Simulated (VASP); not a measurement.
The system is CrBr2.

```
Br Cr
1.0
     3.74467   -1.83106    0.00000
     3.74467    1.83106    0.00000
    -0.72685    0.00000    6.46595
Br Cr
2 1
Direct
  0.35423 0.35423 0.76677
  0.64577 0.64577 0.23323
  0.00000 0.00000 0.00000
```

The cell is a database's computed one.

```yaml
Program: VASP 6.6.1
Task: relaxation of cell and atoms
Functional: PW91
Potentials_or_basis: VASP PAW PBE potentials, release 64 (Br, Cr_pv)
Cutoff: 600 eV
k_mesh: 6 × 6 × 3
Occupations: fermi-dirac, width 0.05 eV
Spin: collinear spin, ferromagnetic start
Starting_moments: "[0.0, 0.0, 3.0] μB"
```

At the start: pressure -0.3 GPa; volume 29.56 Å³/atom.

Question: How do energy, volume and symmetry change on relaxing?

Answer: Over 14 steps the energy falls by 5.1 meV/atom and the volume is 33.10 Å³/atom (+12.0 %); space group C2/m (No. 12, to 0.05 Å); moment 4.00 μB per cell.

The path:
| step | energy change (eV) | largest force (eV/Å) | pressure (GPa) | volume (Å³) |
| --- | --- | --- | --- | --- |
| 1 | 0.0000 | 0.1325 | -0.25 | 88.67 |
| 2 | -0.0014 | 0.0343 | 0.24 | 88.08 |
| 3 | -0.0014 | 0.0475 | 0.17 | 88.17 |
| 4 | -0.0022 | 0.0455 | 0.16 | 88.41 |
| 5 | -0.0042 | 0.0399 | 0.14 | 89.14 |
| 6 | -0.0075 | 0.0285 | 0.12 | 90.61 |
| 7 | -0.0116 | 0.0103 | 0.12 | 93.56 |
| 8 | -0.0128 | 0.0743 | 0.26 | 99.53 |
| 9 | -0.0136 | 0.0164 | -0.13 | 100.90 |
| 10 | -0.0137 | 0.0039 | -0.05 | 100.60 |
| 11 | -0.0139 | 0.0046 | -0.05 | 100.50 |
| 12 | -0.0145 | 0.0089 | -0.04 | 100.18 |
| 13 | -0.0150 | 0.0173 | -0.02 | 99.55 |
| 14 | -0.0152 | 0.0021 | -0.02 | 99.30 |

Final structure:
```xyz
3
Lattice="3.7530 -1.8256 0.0096 3.7530 1.8256 0.0096 -0.7097 0.0000 7.2451" Properties=species:S:1:pos:R:3 pbc="T T T"
Br    2.1240    0.0000    5.7559
Br    4.6722    0.0000    1.5085
Cr    0.0000    0.0000    0.0000
```

Caveat: the PAW data sets were made with another functional, which shifts forces and pressure a little; this functional lacks dispersion, which binds the layers, so the pressure and a relaxed spacing across them are unreliable.

The PW91 cell relaxation behind this (3 atoms in its input) took 21 min of wall time on one MPI rank of Intel Xeon 6975P-C (Granite Rapids). The command was `mpirun -np 1 vasp_std > vasp.out`. The host was shared with other jobs, which can slow a run.
